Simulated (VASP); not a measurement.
# BePd (Pm-3m) in VASP: notebook

Runs on BePd. Level: PBEsol. Tasks: single point.

All numbers are computed with VASP 6.6.1; they aren't measurements. Logs are shortened: lines on timing, memory, paths and dates and some standing lists are left out, and cuts for length are marked.

### 1 The cell of the first run

The structure is cubic, space group Pm-3m (No. 221). Conventional cell: a = 2.813 Å, b = 2.813 Å, c = 2.813 Å, α = 90.00°, β = 90.00°, γ = 90.00°. Be (site symmetry m-3m) has 8 Pd at 2.44 Å and 6 Be at 2.81 Å within 3.2 Å. Within 3.2 Å of Pd (site symmetry m-3m) lie 8 Be at 2.44 Å and 6 Pd at 2.81 Å.

### 2 Single point, PBEsol

INCAR reads:

```
SYSTEM = BePd
  PREC = Accurate
  ENCUT = 600
  EDIFF = 1E-6
  ISMEAR = -1
  SIGMA = 0.1
  LREAL = .False.
  LASPH = .True.
  NELM = 120
  ALGO = Normal
  ISIF = 2
  LWAVE = .False.
  LCHARG = .True.
  GGA = PS
  LELF = .True.
  LVHAR = .True.
  NBANDS = 20
  GGA_COMPAT = .False.
```

KPOINTS reads:

```
regular mesh
0
Gamma
  8 4 8
  0 0 0
```

POSCAR reads:

```
BePd
1.0
    2.8130000000      0.0000000000      0.0000000000
    0.0000000000      5.6260000000      0.0000000000
    0.0000000000      0.0000000000      2.8130000000
Be Pd
2 2
Direct
    0.0000000000      0.0000000000      0.0000000000
    0.0000000000      0.5000000000      0.0000000000
    0.5000000000      0.2500000000      0.5000000000
    0.5000000000      0.7500000000      0.5000000000
```

Potentials or basis: VASP PAW PBE potentials, release 64 (Be, Pd).

Launch:

```console
$ cat potpaw_PBE.64/Be/POTCAR potpaw_PBE.64/Pd/POTCAR > POTCAR
$ mpirun -np 1 vasp_std > vasp.out
```

OUTCAR:

```text
SYSTEM = BePd
   PREC = Accurate
   ENCUT = 600
   EDIFF = 1E-6
   ISMEAR = -1
   LREAL = .False.
   LASPH = .True.
   NELM = 120
   ISIF = 2
   GGA = PS

 ion  position               nearest neighbor table
   1  0.000  0.000  0.000-   3 2.44   4 2.44   3 2.44   4 2.44   3 2.44   4 2.44   3 2.44   4 2.44

   2  0.000  0.500  0.000-   3 2.44   4 2.44   3 2.44   4 2.44   3 2.44   4 2.44   3 2.44   4 2.44

   3  0.500  0.250  0.500-   1 2.44   2 2.44   1 2.44   2 2.44   1 2.44   2 2.44   1 2.44   2 2.44
                             4 2.81   4 2.81
   4  0.500  0.750  0.500-   1 2.44   2 2.44   1 2.44   2 2.44   1 2.44   2 2.44   1 2.44   2 2.44
                             3 2.81   3 2.81

  LATTYP: Found a simple tetragonal cell.
 ALAT       =     2.8130000000
 C/A-ratio  =     2.0000000000

  Lattice vectors:

 A1 = (  -2.8130000000,   0.0000000000,   0.0000000000)
 A2 = (   0.0000000000,   0.0000000000,   2.8130000000)
 A3 = (   0.0000000000,   5.6260000000,   0.0000000000)

Analysis of symmetry for initial positions (statically):
=====================================================================
 Subroutine PRICEL returns following result:

  LATTYP: Found a simple cubic cell.
 ALAT       =     2.8130000000

  Lattice vectors:

 A1 = (   2.8130000000,   0.0000000000,   0.0000000000)
 A2 = (   0.0000000000,   2.8130000000,   0.0000000000)
 A3 = (   0.0000000000,   0.0000000000,   2.8130000000)

   2 primitive cells build up your supercell.

 Routine SETGRP: Setting up the symmetry group for a
 simple tetragonal supercell.

 Subroutine GETGRP returns: Found 16 space group operations
 (whereof 16 operations were pure point group operations)
 out of a pool of 16 trial point group operations.

The static configuration has the point symmetry D_4h.

Analysis of symmetry for dynamics (positions and initial velocities):
=====================================================================
 Subroutine PRICEL returns following result:

  LATTYP: Found a simple cubic cell.
 ALAT       =     2.8130000000

  Lattice vectors:

 A1 = (   2.8130000000,   0.0000000000,   0.0000000000)
 A2 = (   0.0000000000,   2.8130000000,   0.0000000000)
[... 103 lines left out ...]
   ISTART =      0    job   : 0-new  1-cont  2-samecut
   ICHARG =      2    charge: 1-file 2-atom 10-const
   ISPIN  =      1    spin polarized calculation?
   LNONCOLLINEAR =      F non collinear calculations
   LSORBIT =      F    spin-orbit coupling
   LASPH  =      T    aspherical Exc in radial PAW
   ENCUT  =  600.0 eV  44.10 Ry    6.64 a.u.   5.62 11.24  5.62*2*pi/ulx,y,z
   NELM   =    120;   NELMIN=  2; NELMDL= -5     # of ELM steps
   EDIFF  = 0.1E-05   stopping-criterion for ELM
   LREAL  =      F    real-space projection
   EDIFFG = 0.1E-04   stopping-criterion for IOM
   NSW    =      0    number of steps for IOM
   IBRION =     -1    ionic relax: 0-MD 1-quasi-New 2-CG
   NFREE  =      0    steps in history (QN), initial steepest desc. (CG)
   ISIF   =      2    stress and relaxation
   ISYM   =      2    0-nonsym 1-usesym 2-fastsym
   POTIM  = 0.5000    time-step for ionic-motion
   TEBEG  =    0.0;   TEEND  =   0.0 temperature during run
   PSTRESS=    0.0 pullay stress
   NELECT =      24.0000    total number of electrons
   NUPDOWN=      -1.0000    fix difference up-down
   EMIN   =  10.00;   EMAX   =-10.00  energy-range for DOS
   EFERMI =   0.00;   METHOD = LEGACY
   ISMEAR =    -1;   SIGMA  =   0.10  broadening in eV -4-tet -1-fermi 0-gaus
   EFERMI_NEDOS =   21; number of points for ismear=-14 and -15
   IALGO  =     38    algorithm
   IMIX   =      4    mixing-type and parameters
     AMIX     =   0.40;   BMIX     =  1.00
     AMIX_MAG =   1.60;   BMIX_MAG =  1.00
  volume/ion in A,a.u.               =      11.13        75.11
  Fermi-wavevector in a.u.,A,eV,Ry     =   1.332393  2.517857 24.154012  1.775270
  Thomas-Fermi vector in A             =   2.461331
   LORBIT       =      0    0 simple, 1 ext, 2 COOP (PROOUT), +10 PAW based schemes
   GGA     = PS    functional components
   LHFCALC =     F    Hartree Fock is set to
   AEXX    =    0.0000 exact exchange contribution
   IVDW    =     0    specifies the selected vdW correction
   LEPSILON=     F    determine dielectric tensor
   LRPA    =     F    only Hartree local field effects (RPA)
 non-spin polarized calculation
  energy-cutoff  :      600.00
  volume of cell :       44.52
 maximum number of plane-waves:      1524
 NGX is ok and might be reduce to    24
   NGX = 11   NGY = 23   NGZ = 11

 number of electron      24.0000005 magnetization

 Free energy of the ion-electron system (eV)
  ---------------------------------------------------
  ext. energy  EPLUGINS =         0.00000000
  ---------------------------------------------------
  free energy    TOTEN  =       -22.45906623 eV

  energy without entropy =      -22.40884503  energy(sigma->0) =      -22.43395563

 E-fermi :   9.7082     XC(G=0): -12.5043

 val. band max:        9.6609481447   @ k =   0.3750   0.0000   0.1250
 cond. band min:       9.7441675298   @ k =   0.1250   0.0000   0.0000
 fundamental gap:      0.0832193851
 Fermi energy:         9.7081816227

 k-point     1 :       0.0000    0.0000    0.0000
  band No.  band energies     occupation
      1       0.0972      2.00000
      2       2.7500      2.00000
      3       4.1802      2.00000
      4       4.1802      2.00000
      5       4.6654      2.00000
      6       5.0888      2.00000
[... 541 lines left out ...]
     19      24.4722      0.00000
     20      24.5175      0.00000

 [... further k-points ...]

------------------------ aborting loop because EDIFF is reached ----------------------------------------

  FORCE on cell =-STRESS in cart. coord.  units (eV):
  Direction    XX          YY          ZZ          XY          YZ          ZX
  --------------------------------------------------------------------------------------
  -------------------------------------------------------------------------------------
  Total       -0.8163391     -0.8163552     -0.8163391     -0.0000000      0.0000000      0.0000000
  in kB      -29.3793379    -29.3799158    -29.3793379     -0.0000000      0.0000000      0.0000000
  external PRESSURE =     -29.3795305 kB  Pullay stress =       0.0000000 kB

 VOLUME and BASIS-vectors are now :
 -----------------------------------------------------------------------------
  energy-cutoff  :      600.00
  volume of cell :       44.52
      direct lattice vectors                 reciprocal lattice vectors
     2.813000000  0.000000000  0.000000000     0.355492357  0.000000000  0.000000000
     0.000000000  5.626000000  0.000000000     0.000000000  0.177746178  0.000000000
     0.000000000  0.000000000  2.813000000     0.000000000  0.000000000  0.355492357

 POSITION                                       TOTAL-FORCE (eV/Angst)
 -----------------------------------------------------------------------------------
      0.00000      0.00000      0.00000        -0.000000     -0.000000     -0.000000
      0.00000      2.81300      0.00000        -0.000000     -0.000000     -0.000000
      1.40650      1.40650      1.40650         0.000000     -0.000000      0.000000
      1.40650      4.21950      1.40650         0.000000      0.000000      0.000000
 -----------------------------------------------------------------------------------
    total drift:                                0.000000     -0.000000     -0.000000

  FREE ENERGIE OF THE ION-ELECTRON SYSTEM (eV)
  ---------------------------------------------------
  free  energy   TOTEN  =       -22.4590662310 eV

  energy  without entropy=      -22.4088450333  energy(sigma->0) =      -22.43395563
```

OSZICAR:

```text
N       E                     dE             d eps       ncg     rms          rms(c)
DAV:   1     0.133230745980E+03    0.13323E+03   -0.13167E+04  1800   0.129E+03
DAV:   2    -0.204192586523E+02   -0.15365E+03   -0.14503E+03  1920   0.270E+02
DAV:   3    -0.244278834499E+02   -0.40086E+01   -0.39712E+01  2232   0.476E+01
DAV:   4    -0.244682109452E+02   -0.40327E-01   -0.40310E-01  2000   0.511E+00
DAV:   5    -0.244691755773E+02   -0.96463E-03   -0.96461E-03  2248   0.800E-01    0.149E+01
DAV:   6    -0.226945348603E+02    0.17746E+01   -0.81329E+00  1844   0.269E+01    0.412E+00
DAV:   7    -0.224932313912E+02    0.20130E+00   -0.76954E-01  1836   0.867E+00    0.243E+00
DAV:   8    -0.224618170852E+02    0.31414E-01   -0.10668E-02  2068   0.732E-01    0.658E-01
DAV:   9    -0.224590446904E+02    0.27724E-02   -0.17947E-03  2212   0.361E-01    0.335E-02
DAV:  10    -0.224590699351E+02   -0.25245E-04   -0.89883E-05  1996   0.803E-02    0.197E-02
DAV:  11    -0.224590666971E+02    0.32380E-05   -0.29399E-06  1984   0.140E-02    0.193E-03
DAV:  12    -0.224590662310E+02    0.46606E-06   -0.16715E-07  1088   0.393E-03
   1 F= -.22459066E+02 E0= -.22433956E+02  d E =-.502212E-01
```

stdout:

```text
POSCAR found type information on POSCAR BePd
 POSCAR found :  2 types and       4 ions
 scaLAPACK will be used
 -----------------------------------------------------------------------------
|                                                                             |
|                                                                             |
|     You enforced a specific xc type in the INCAR file but a different       |
|     I HOPE YOU KNOW WHAT YOU ARE DOING!                                     |
|                                                                             |
 -----------------------------------------------------------------------------

 LDA part: xc-table for (Slater+PW92), standard interpolation
 POSCAR, INCAR and KPOINTS ok, starting setup
 FFT: planning ... GRIDC
 FFT: planning ... GRID_SOFT
 FFT: planning ... GRID
 WAVECAR not read
 entering main loop
```

Wall time 37 s (1 thread of AMD EPYC 7R43 (Zen 3), shared host); peak memory 0.16 GiB.

Results:

- Free energy: -22.4591 eV
- Pressure: -2.9 GPa
- Band gap on the k mesh: zero (bands 12 and 13 overlap by 2.67 eV)

Levels at points of the mesh, in eV from the Fermi level:
```tsv
k point	band 9	band 10	band 11	band 12	band 13	band 14	band 15	band 16
(0.00, 0.00, 0.00)	-2.25	-2.25	-2.25	-2.11	0.06	5.46	5.46	5.46
(0.50, 0.00, 0.00)	-3.27	-2.11	-1.78	-1.78	-1.21	0.06	5.52	6.14
(0.00, 0.50, 0.00)	-3.12	-3.12	-2.18	-2.18	2.40	2.40	7.42	7.42
(0.50, 0.50, 0.00)	-2.73	-2.73	-2.45	-2.45	-0.08	-0.08	7.29	7.29
(0.50, 0.00, 0.50)	-1.78	-1.21	-1.14	-1.14	4.85	5.52	5.64	5.64
(0.50, 0.50, 0.50)	-1.18	-1.18	1.46	1.46	1.46	1.46	5.61	5.61
```

Caveat: the PAW data sets were made with another functional, which shifts forces and pressure a little.

### 3 Single point, PBEsol

INCAR reads:

```
PREC = Accurate
ENCUT = 600
EDIFF = 1E-6
ISMEAR = -1
SIGMA = 0.1
LREAL = False
LASPH = True
NELM = 120
ALGO = Normal
ISIF = 2
LWAVE = False
LCHARG = True
GGA = PS
LELF = True
LVHAR = True
NBANDS = 34
GGA_COMPAT = False
```

KPOINTS reads:

```
regular mesh
0
Gamma
  4 4 8
```

POSCAR reads:

```
BePd
1.0
    5.6260000000      0.0000000000      0.0000000000
    0.0000000000      5.6260000000      0.0000000000
    0.0000000000      0.0000000000      2.8130000000
Be Pd
4 4
Direct
    0.0000000000      0.0000000000      0.0000000000
    0.0000000000      0.5000000000      0.0000000000
    0.5000000000      0.0000000000      0.0000000000
    0.5000000000      0.5000000000      0.0000000000
    0.2500000000      0.2500000000      0.5000000000
    0.2500000000      0.7500000000      0.5000000000
    0.7500000000      0.2500000000      0.5000000000
    0.7500000000      0.7500000000      0.5000000000
```

Potentials or basis: VASP PAW PBE potentials, release 64 (Be, Pd).

Launch:

```console
$ cat potpaw_PBE.64/Be/POTCAR potpaw_PBE.64/Pd/POTCAR > POTCAR
$ mpirun -np 1 vasp_std > vasp.out
```

Wall time 97 s (1 thread of AMD EPYC 7R43 (Zen 3), shared host); peak memory 0.24 GiB.

Results (log left out):

```
Free energy            : -44.9182 eV
Pressure               : -2.9 GPa
Band gap on the k mesh : zero (bands 24 and 25 overlap by 2.17 eV)
```

Levels at points of the mesh, in eV from the Fermi level:
| k point | band 20 | band 21 | band 22 | band 23 | band 24 | band 25 | band 26 | band 27 | band 28 | band 29 |
| --- | --- | --- | --- | --- | --- | --- | --- | --- | --- | --- |
| (0.00, 0.00, 0.00) | -2.25 | -2.11 | -2.11 | -1.78 | -1.78 | -1.21 | 0.06 | 0.06 | 5.46 | 5.46 |
| (0.50, 0.00, 0.00) | -2.73 | -2.45 | -2.45 | -2.18 | -2.18 | -0.08 | -0.08 | 2.40 | 2.40 | 7.29 |
| (0.50, 0.50, 0.00) | -3.07 | -2.78 | -2.78 | -2.78 | -2.78 | 2.44 | 2.44 | 2.44 | 2.44 | 5.48 |
| (0.00, 0.00, 0.50) | -1.78 | -1.78 | -1.21 | -1.21 | -1.14 | -1.14 | 0.06 | 4.85 | 5.52 | 5.52 |
| (0.50, 0.00, 0.50) | -2.45 | -1.18 | -1.18 | -0.08 | -0.08 | 1.46 | 1.46 | 1.46 | 1.46 | 5.61 |
| (0.50, 0.50, 0.50) | -2.94 | -0.11 | -0.11 | -0.11 | -0.11 | 0.51 | 0.51 | 0.51 | 0.51 | 7.17 |

Caveat: the PAW data sets were made with another functional, which shifts forces and pressure a little.
